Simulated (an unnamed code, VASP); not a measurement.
# YSi: VASP beside the unnamed code, part 2 of 3

One calculation is typed for both programs; each brings its own data sets and cutoff. How far apart do they land? The cell is taken from a series of VASP runs on this material, whose earlier steps may have relaxed, scaled or displaced it; both programs get it as it stands.

VASP 6.6.1 and the unnamed code.

So far. Step 2 (unnamed code: single point, r2SCAN with rVV10): The run ends at a pressure of -0.06 GPa, with forces up to 0.031 eV/Å.

## Step 3: VASP: single point, r2SCAN with rVV10

Level of this step: r2SCAN with rVV10; plane waves and PAW (Y_sv, Si) (VASP).

The same cell, functional, mesh and smearing now go to VASP, with its own data sets and cutoff.

Lines of VASP's logs that name or quote its potential files are left out.

INCAR

```
SYSTEM = YSi
PREC = Accurate
ENCUT = 400
EDIFF = 1E-06
NELM = 100
ISMEAR = -5
SIGMA = 0.05
LREAL = .FALSE.
ALGO = Normal
METAGGA = R2SCAN
LUSE_VDW = .TRUE.
IVDW_NL = 2
BPARAM = 11.95
CPARAM = 0.0093
LASPH = .TRUE.
NBANDS = 29
LORBIT = 11
LWAVE = .FALSE.
LCHARG = .FALSE.
KPAR = 4
NEDOS = 2001
```

POSCAR

```
YSi
1.0
    2.1300801255     -5.2616154200      0.0000000000
    2.1300801255      5.2616154200      0.0000000000
    0.0000000000      0.0000000000      3.8524515209
Y Si
2 2
Direct
    0.1402724738      0.8597275262      0.2500000000
    0.8597275262      0.1402724738      0.7500000000
    0.4244722322      0.5755277678      0.2500000000
    0.5755277678      0.4244722322      0.7500000000
```

KPOINTS

```
Automatic mesh
0
Gamma
8 8 9
0 0 0
```

The projector-augmented-wave data sets are Y_sv and Si (PBE family, release 64).

Started as:

```sh
mpirun -np 4 vasp_std
```

Numbers of over 12 decimals in the logs are rounded to 6 here.

The program printed:

```text
[banner, memory and clock lines left out]
running    4 mpi-ranks, on    1 nodes
 distrk:  each k-point on    1 cores,    4 groups
 distr:  one band on    1 cores,    1 groups

 POSCAR found type information on POSCAR Y Si
 POSCAR found :  2 types and       4 ions
|                                                                             |
|               ----> ADVICE to this user running VASP <----                  |
|                                                                             |
|     You have switched on vdW-DFT.                                           |
|     This routine was written and supplied by Jiri Klimes. We recommend      |
|     that you carefully read and cite the following publications:            |
|       J. Klimes, D.R. Bowler, A. Michelides                                 |
|          J. Phys.: Cond Matt. 22 022201 (2010)                              |
|       J. Klimes, D.R. Bowler, A. Michelides                                 |
|          Phys. Rev. B. 83, 195131 (2011)                                    |
|     and references therein.                                                 |
|                                                                             |

|                                                                             |
|               ----> ADVICE to this user running VASP <----                  |
|                                                                             |
|     You enforced a specific xc type in the INCAR file but a different       |
|     [... a line on the potential file left out ...]
|     I HOPE YOU KNOW WHAT YOU ARE DOING!                                     |
|                                                                             |

 LDA part: xc-table for (None), standard interpolation
 POSCAR, INCAR and KPOINTS ok, starting setup
 FFT: planning ... GRIDC
 FFT: planning ... GRID_SOFT
 FFT: planning ... GRID
 WAVECAR not read
 entering main loop
       N       E                     dE             d eps       ncg     rms          rms(c)
Total rVV10 correction in eV:      0.5324331    32.7904247
Total rVV10 correction in eV:      0.5324331    32.7904247
Total rVV10 correction in eV:      0.5324331    32.7904247
Total rVV10 correction in eV:      0.5324331    32.7904247
DAV:   1     0.706513948980E+02    0.70651E+02   -0.11986E+04  6106   0.822E+02
DAV:   2    -0.581246454361E+02   -0.12878E+03   -0.12264E+03  7262   0.216E+02
DAV:   3    -0.691270824471E+02   -0.11002E+02   -0.10723E+02 11370   0.385E+01
DAV:   4    -0.694790321144E+02   -0.35195E+00   -0.35061E+00  7823   0.723E+00
DAV:   5    -0.694850775914E+02   -0.60455E-02   -0.60328E-02  8025   0.889E-01    0.419E+01
Total rVV10 correction in eV:      0.5210761    32.7904246
Total rVV10 correction in eV:      0.5210761    32.7904246
Total rVV10 correction in eV:      0.5210761    32.7904246
Total rVV10 correction in eV:      0.5210761    32.7904246
DAV:   6    -0.613649659218E+02    0.81201E+01   -0.41128E+00  9327   0.923E+00    0.271E+01
Total rVV10 correction in eV:      0.5168340    32.7904246
Total rVV10 correction in eV:      0.5168340    32.7904246
Total rVV10 correction in eV:      0.5168340    32.7904246
Total rVV10 correction in eV:      0.5168340    32.7904246
DAV:   7    -0.613477946585E+02    0.17171E-01   -0.17254E+00  7367   0.666E+00    0.634E+00
Total rVV10 correction in eV:      0.5167205    32.7904246
Total rVV10 correction in eV:      0.5167205    32.7904246
Total rVV10 correction in eV:      0.5167205    32.7904246
Total rVV10 correction in eV:      0.5167205    32.7904246
DAV:   8    -0.612665486293E+02    0.81246E-01   -0.24333E-01  6829   0.232E+00    0.213E+00
Total rVV10 correction in eV:      0.5174422    32.7904246
Total rVV10 correction in eV:      0.5174422    32.7904246
Total rVV10 correction in eV:      0.5174422    32.7904246
Total rVV10 correction in eV:      0.5174422    32.7904246
DAV:   9    -0.612489698057E+02    0.17579E-01   -0.67898E-02  7498   0.123E+00    0.826E-01
Total rVV10 correction in eV:      0.5175179    32.7904246
Total rVV10 correction in eV:      0.5175179    32.7904246
Total rVV10 correction in eV:      0.5175179    32.7904246
Total rVV10 correction in eV:      0.5175179    32.7904246
DAV:  10    -0.612488429220E+02    0.12688E-03   -0.60957E-03  7335   0.343E-01    0.231E-01
Total rVV10 correction in eV:      0.5175021    32.7904246
Total rVV10 correction in eV:      0.5175021    32.7904246
Total rVV10 correction in eV:      0.5175021    32.7904246
Total rVV10 correction in eV:      0.5175021    32.7904246
DAV:  11    -0.612489060193E+02   -0.63097E-04   -0.24671E-04  7700   0.911E-02    0.153E-01
Total rVV10 correction in eV:      0.5174938    32.7904246
Total rVV10 correction in eV:      0.5174938    32.7904246
Total rVV10 correction in eV:      0.5174938    32.7904246
Total rVV10 correction in eV:      0.5174938    32.7904246
DAV:  12    -0.612489093388E+02   -0.33194E-05   -0.77477E-06  7764   0.140E-02    0.392E-02
Total rVV10 correction in eV:      0.5175074    32.7904246
Total rVV10 correction in eV:      0.5175074    32.7904246
Total rVV10 correction in eV:      0.5175074    32.7904246
Total rVV10 correction in eV:      0.5175074    32.7904246
DAV:  13    -0.612489119352E+02   -0.25964E-05   -0.46317E-06  7080   0.133E-02    0.100E-02
Total rVV10 correction in eV:      0.5175139    32.7904246
Total rVV10 correction in eV:      0.5175139    32.7904246
Total rVV10 correction in eV:      0.5175139    32.7904246
Total rVV10 correction in eV:      0.5175139    32.7904246
DAV:  14    -0.612489116301E+02    0.30509E-06   -0.19151E-07  4315   0.252E-03
Total rVV10 correction in eV:      0.5175194    32.7904246
Total rVV10 correction in eV:      0.5175194    32.7904246
Total rVV10 correction in eV:      0.5175194    32.7904246
Total rVV10 correction in eV:      0.5175194    32.7904246
Total rVV10 correction in eV:      0.5175189    32.7904246
Total rVV10 correction in eV:      0.5175189    32.7904246
Total rVV10 correction in eV:      0.5175189    32.7904246
Total rVV10 correction in eV:      0.5175189    32.7904246
   1 F= -.61248912E+02 E0= -.61248912E+02  d E =0.000000E+00
|                                                                             |
|           W    W    AA    RRRRR   N    N  II  N    N   GGGG   !!!           |
|           W    W   A  A   R    R  NN   N  II  NN   N  G    G  !!!           |
|           W    W  A    A  R    R  N N  N  II  N N  N  G       !!!           |
|           W WW W  AAAAAA  RRRRR   N  N N  II  N  N N  G  GGG   !            |
|           WW  WW  A    A  R   R   N   NN  II  N   NN  G    G                |
|           W    W  A    A  R    R  N    N  II  N    N   GGGG   !!!           |
|                                                                             |
|     Tetrahedron method does not include variations of the Fermi             |
|     occupations, so forces and stress will be inaccurate. We suggest        |
|     using a different smearing scheme ISMEAR = 1 or 2 for metals in         |
|     relaxations.                                                            |
|                                                                             |
```

OUTCAR, selected parts (step 3):

```text
ion  position               nearest neighbor table
   1  0.140  0.860  0.250-   4 2.95   4 2.95   4 2.95   4 2.95   3 2.99   3 3.11   3 3.11   2 3.53
                             2 3.53   2 3.69   2 3.69   2 3.69   2 3.69
   2  0.860  0.140  0.750-   3 2.95   3 2.95   3 2.95   3 2.95   4 2.99   4 3.11   4 3.11   1 3.53
                             1 3.53   1 3.69   1 3.69   1 3.69   1 3.69
   3  0.424  0.576  0.250-   4 2.50   4 2.50   2 2.95   2 2.95   2 2.95   2 2.95   1 2.99   1 3.11
                             1 3.11
   4  0.576  0.424  0.750-   3 2.50   3 2.50   1 2.95   1 2.95   1 2.95   1 2.95   2 2.99   2 3.11
                             2 3.11

  LATTYP: Found a base centered orthorhombic cell.
 ALAT       =     4.2601602510
 B/A-ratio  =     2.4701490601
 C/A-ratio  =     0.9042973254

 Subroutine GETGRP returns: Found  8 space group operations
 (whereof  4 operations were pure point group operations)

The static configuration has the point symmetry C_2h.
 The point group associated with its full space group is D_2h.

 Found    105 irreducible k-points:

   k-points           NKPTS =    105   k-points in BZ     NKDIM =    105   number of bands    NBANDS=     29

   dimension x,y,z NGX =    40 NGY =   40 NGZ =   28
   dimension x,y,z NGXF=    80 NGYF=   80 NGZF=   56

   ENCUT  =  400.0 eV  29.40 Ry    5.42 a.u.   9.26  9.26  6.28*2*pi/ulx,y,z

   NELECT =      30.0000    total number of electrons

 k-points in reciprocal lattice and weights: Automatic mesh
   0.00000000  0.00000000  0.00000000       0.002
   0.12500000 -0.00000000  0.00000000       0.007
   0.25000000 -0.00000000  0.00000000       0.007
   0.37500000  0.00000000  0.00000000       0.007
   0.50000000 -0.00000000  0.00000000       0.003
   0.12500000  0.12500000  0.00000000       0.003
   0.25000000  0.12500000  0.00000000       0.007
   0.37500000  0.12500000  0.00000000       0.007
   0.50000000  0.12500000  0.00000000       0.007
[...]
-0.37500000  0.37500000  0.44444444       0.007
   0.50000000  0.50000000  0.44444444       0.003

 average (electrostatic) potential at core
       1 -38.8210       2 -38.8210       3 -86.3690       4 -86.3690

 E-fermi :   5.6572

 k-point     1 :       0.0000    0.0000    0.0000
  band No.  band energies     occupation
    ...
     10      -0.7124      2.00000
     11       2.6285      2.00000
     12       3.0713      2.00000
     13       3.7159      2.00000
     14       4.2943      2.00000
     15       5.9207      0.00000
     16       6.4244      0.00000
     17       7.5698      0.00000
     18       8.3733      0.00000
     19       8.4807      0.00000
    ...

 k-point     2 :       0.1250   -0.0000    0.0000
  band No.  band energies     occupation
    ...
     10      -0.6236      2.00000
     11       2.0067      2.00000
     12       3.5202      2.00000
     13       3.6218      2.00000
     14       4.2805      2.00000
     15       6.0368      0.00000
     16       6.2708      0.00000
     17       7.1732      0.00000
     18       7.6012      0.00000
     19       8.7375      0.00000
    ...

 k-point     3 :       0.2500   -0.0000    0.0000
  band No.  band energies     occupation
    ...
     10      -0.4075      2.00000
     11       1.4094      2.00000
     12       3.3799      2.00000
     13       3.5727      2.00000
     14       3.9906      2.00000
     15       6.0370      0.00000
     16       6.6652      0.00000
     17       6.9719      0.00000
     18       7.2925      0.00000
     19       7.8572      0.00000
    ...

  Total        0.1369721      0.1801051     -0.4160616      0.0000000      0.0000000      0.0000000
  in kB        2.5413266      3.3415986     -7.7194431      0.0000000      0.0000000      0.0000000
  external PRESSURE =      -0.6121726 kB  Pullay stress =       0.0000000 kB

  energy-cutoff  :      400.00
  volume of cell :       86.35
      direct lattice vectors                 reciprocal lattice vectors
     2.130080126 -5.261615420  0.000000000     0.234732954 -0.095027850  0.000000000
     2.130080126  5.261615420  0.000000000     0.234732954  0.095027850  0.000000000
     0.000000000  0.000000000  3.852451521     0.000000000  0.000000000  0.259574973

 POSITION                                       TOTAL-FORCE (eV/Angst)
 -----------------------------------------------------------------------------------
      2.13008      3.78550      0.96311         0.000000     -0.037144      0.000000
      2.13008     -3.78550      2.88934         0.000000      0.037144      0.000000
      2.13008      0.79480      0.96311         0.000000      0.025272      0.000000
      2.13008     -0.79480      2.88934         0.000000     -0.025272      0.000000
 -----------------------------------------------------------------------------------
    total drift:                                0.000000     -0.000000     -0.000000

  FREE ENERGIE OF THE ION-ELECTRON SYSTEM (eV)
  ---------------------------------------------------
  free  energy   TOTEN  =       -61.2489116301 eV

  energy  without entropy=      -61.2489116301  energy(sigma->0) =      -61.24891163

 total charge
# of ion       s       p       d       f       tot
--------------------------------------------------
    1        2.172   6.380   1.021   0.028   9.603
    2        2.172   6.380   1.021   0.028   9.603
    3        0.755   0.932   0.000   0.000   1.687
    4        0.755   0.932   0.000   0.000   1.687
--------------------------------------------------
tot          5.855  14.625   2.043   0.057  22.580

[... 3 further parts left out ...]
```

The run ends at a pressure of -0.06 GPa, with forces up to 0.037 eV/Å.

## Step 4: Side by side

Known differences besides the potentials themselves: VASP keeps PBE cores, the unnamed code makes them for the functional; the cutoff is 500 eV in the unnamed code and 400 eV in VASP. Total energies have different zeros and are not compared.

Both answers:

```csv
quantity,unnamed code,VASP,difference
pressure (GPa),-0.06,-0.06,0.00
```

At this near-relaxed geometry the largest component of a force difference is 6 meV/Å. The unnamed code's pressure holds a Pulay correction of 0.03 GPa; VASP's holds none.

## Step 5: VASP: band structure, r2SCAN with rVV10, spin-orbit coupling

With cell and atoms fixed, the geometry can't cause a difference; cores, projectors, grids and the points listed under the comparison can.

INCAR, as its differences from that of step 3:

```diff
@@ -5,3 +5,3 @@
 NELM = 100
-ISMEAR = -5
+ISMEAR = 0
 SIGMA = 0.05
@@ -15,3 +15,8 @@
 LASPH = .TRUE.
-NBANDS = 29
+LNONCOLLINEAR = .TRUE.
+MAGMOM = 0 0 0 0 0 0 0 0 0 0 0 0
+NBANDS = 42
+GGA_COMPAT = .FALSE.
+LSORBIT = .TRUE.
+LMAXMIX = 4
 LORBIT = 11
@@ -20,2 +25 @@
 KPAR = 4
-NEDOS = 2001
```

POSCAR is that of step 3.

KPOINTS

```
Automatic mesh
0
Gamma
5 5 5
0 0 0
```

KPOINTS_OPT

```
Line mode
16
Line-mode
Reciprocal
  0.00000000   0.00000000   0.00000000 GAMMA
  0.29097262   0.29097262   0.00000000 X

  0.29097262   0.29097262   0.00000000 X
  0.00000000   0.50000000   0.00000000 S

  0.00000000   0.50000000   0.00000000 S
  0.00000000   0.50000000   0.50000000 R

  0.00000000   0.50000000   0.50000000 R
  0.29097262   0.29097262   0.50000000 A

  0.29097262   0.29097262   0.50000000 A
  0.00000000   0.00000000   0.50000000 Z

  0.00000000   0.00000000   0.50000000 Z
  0.00000000   0.00000000   0.00000000 GAMMA

  0.00000000   0.00000000   0.00000000 GAMMA
 -0.50000000   0.50000000   0.00000000 Y

 -0.50000000   0.50000000   0.00000000 Y
 -0.29097262   0.70902738   0.00000000 X1

 -0.29097262   0.70902738   0.00000000 X1
 -0.29097262   0.70902738   0.50000000 A1

 -0.29097262   0.70902738   0.50000000 A1
 -0.50000000   0.50000000   0.50000000 T

 -0.50000000   0.50000000   0.50000000 T
 -0.50000000   0.50000000   0.00000000 Y

  0.00000000   0.00000000   0.50000000 Z
 -0.50000000   0.50000000   0.50000000 T
```

Started as:

```sh
mpirun -np 4 vasp_ncl
```

The program printed:

```text
[banner, memory and clock lines left out]
running    4 mpi-ranks, on    1 nodes
[...]
[... a notice as in an earlier step ...]

 [... a notice as in an earlier step ...]

 LDA part: xc-table for (None), standard interpolation
 POSCAR, INCAR and KPOINTS ok, starting setup
[...]
entering main loop
       N       E                     dE             d eps       ncg     rms          rms(c)
Total rVV10 correction in eV:      0.5324330    32.7904247
Total rVV10 correction in eV:      0.5324330    32.7904247
Total rVV10 correction in eV:      0.5324330    32.7904247
Total rVV10 correction in eV:      0.5324330    32.7904247
DAV:   1     0.924590577059E+02    0.92459E+02   -0.12434E+04  2268   0.114E+03
DAV:   2    -0.551869554974E+02   -0.14765E+03   -0.14116E+03  2624   0.293E+02
DAV:   3    -0.686024658600E+02   -0.13416E+02   -0.13181E+02  3764   0.554E+01
DAV:   4    -0.695536387421E+02   -0.95117E+00   -0.93924E+00  3288   0.149E+01
DAV:   5    -0.695926189067E+02   -0.38980E-01   -0.38955E-01  3268   0.272E+00    0.428E+01
[...]
Total rVV10 correction in eV:      0.5179812    32.7904246
   1 F= -.61327657E+02 E0= -.61326361E+02  d E =-.259208E-02  mag=    -0.0000    -0.0000     0.0000
 Start KPOINTS_OPT (optional k-point list driver)
k-point batch [1-27\192]
       N       E                     dE             ncg
DAV:   1    -0.453286806060E+04   -0.15931E+05     2276
DAV:   2    -0.869837223830E+04   -0.41655E+04     2620
DAV:   3    -0.907220400979E+04   -0.37383E+03     3716
DAV:   4    -0.909723620375E+04   -0.25032E+02     3262
[...]
DAV:   8    -0.909848785168E+04   -0.22426E-04     2732
DAV:   9    -0.909848785287E+04   -0.11904E-05     1988
DAV:  10    -0.909848785297E+04   -0.99320E-07     1736
[...]
k-point batch [190-192\192]
       N       E                     dE             ncg
DAV:   1     0.134845622437E+05   -0.28106E+04      252
DAV:   2     0.130202861625E+05   -0.46428E+03      282
DAV:   3     0.129787153119E+05   -0.41571E+02      406
DAV:   4     0.129758692895E+05   -0.28460E+01      360
DAV:   5     0.129757462192E+05   -0.12307E+00      344
DAV:   6     0.129757421894E+05   -0.40298E-02      368
DAV:   7     0.129757421351E+05   -0.54311E-04      344
DAV:   8     0.129757421332E+05   -0.18345E-05      296
DAV:   9     0.129757421332E+05   -0.20820E-07      192
```

Parts of OUTCAR (step 5):

```text
  Total        0.0758657     -0.0299857      0.0638962      0.0000000     -0.0000000      0.0000000
  in kB        1.4075833     -0.5563425      1.1855041      0.0000000     -0.0000000      0.0000000
  external PRESSURE =       0.6789149 kB  Pullay stress =       0.0000000 kB

 POSITION                                       TOTAL-FORCE (eV/Angst)
 -----------------------------------------------------------------------------------
      2.13008      3.78550      0.96311         0.000000     -0.009200      0.000000
      2.13008     -3.78550      2.88934         0.000000      0.009200     -0.000000
      2.13008      0.79480      0.96311         0.000000      0.048623      0.000000
      2.13008     -0.79480      2.88934         0.000000     -0.048623      0.000000
 -----------------------------------------------------------------------------------
    total drift:                                0.000000     -0.000000     -0.000000

  FREE ENERGIE OF THE ION-ELECTRON SYSTEM (eV)
  ---------------------------------------------------
  free  energy   TOTEN  =       -61.3276566637 eV

  energy  without entropy=      -61.3250645811  energy(sigma->0) =      -61.32636062

 magnetization (x)
# of ion       s       p       d       f       tot
--------------------------------------------------
    1        0.000   0.000   0.000   0.000   0.000
    2        0.000   0.000   0.000   0.000   0.000
    3        0.000   0.000   0.000   0.000   0.000
    4        0.000   0.000   0.000   0.000   0.000
--------------------------------------------------
tot          0.000   0.000   0.000   0.000   0.000

 magnetization (y)
# of ion       s       p       d       f       tot
--------------------------------------------------
    1        0.000   0.000   0.000   0.000   0.000
    2        0.000   0.000   0.000   0.000   0.000
    3        0.000   0.000   0.000   0.000   0.000
    4        0.000   0.000   0.000   0.000   0.000
--------------------------------------------------
tot          0.000   0.000   0.000   0.000   0.000

 magnetization (z)
# of ion       s       p       d       f       tot
--------------------------------------------------
    1        0.000   0.000   0.000   0.000   0.000
    2        0.000   0.000   0.000   0.000   0.000
    3        0.000   0.000   0.000   0.000   0.000
    4        0.000   0.000   0.000   0.000   0.000
--------------------------------------------------
tot          0.000   0.000   0.000   0.000   0.000

[... 1 part as in an earlier step ...]

[... 2 further parts left out ...]
[key lines of the parts left out:]
E-fermi :   5.5149
```

The run ends at a pressure of 0.07 GPa, with forces up to 0.049 eV/Å.

[end of part 2 of 3]

[Lines on the potential files, build, host, timing and source positions are cut from VASP's logs without a mark.]

[Logs are printed without paths, hosts, clocks, repeated set-up lines and the standing remarks that a program may print on its own settings, such as how far it seeks lower states.]

[Hosts, paths, dates, database ids (printed as entryN), source tags and the programs' standing remarks are cut or masked in the printed files.]
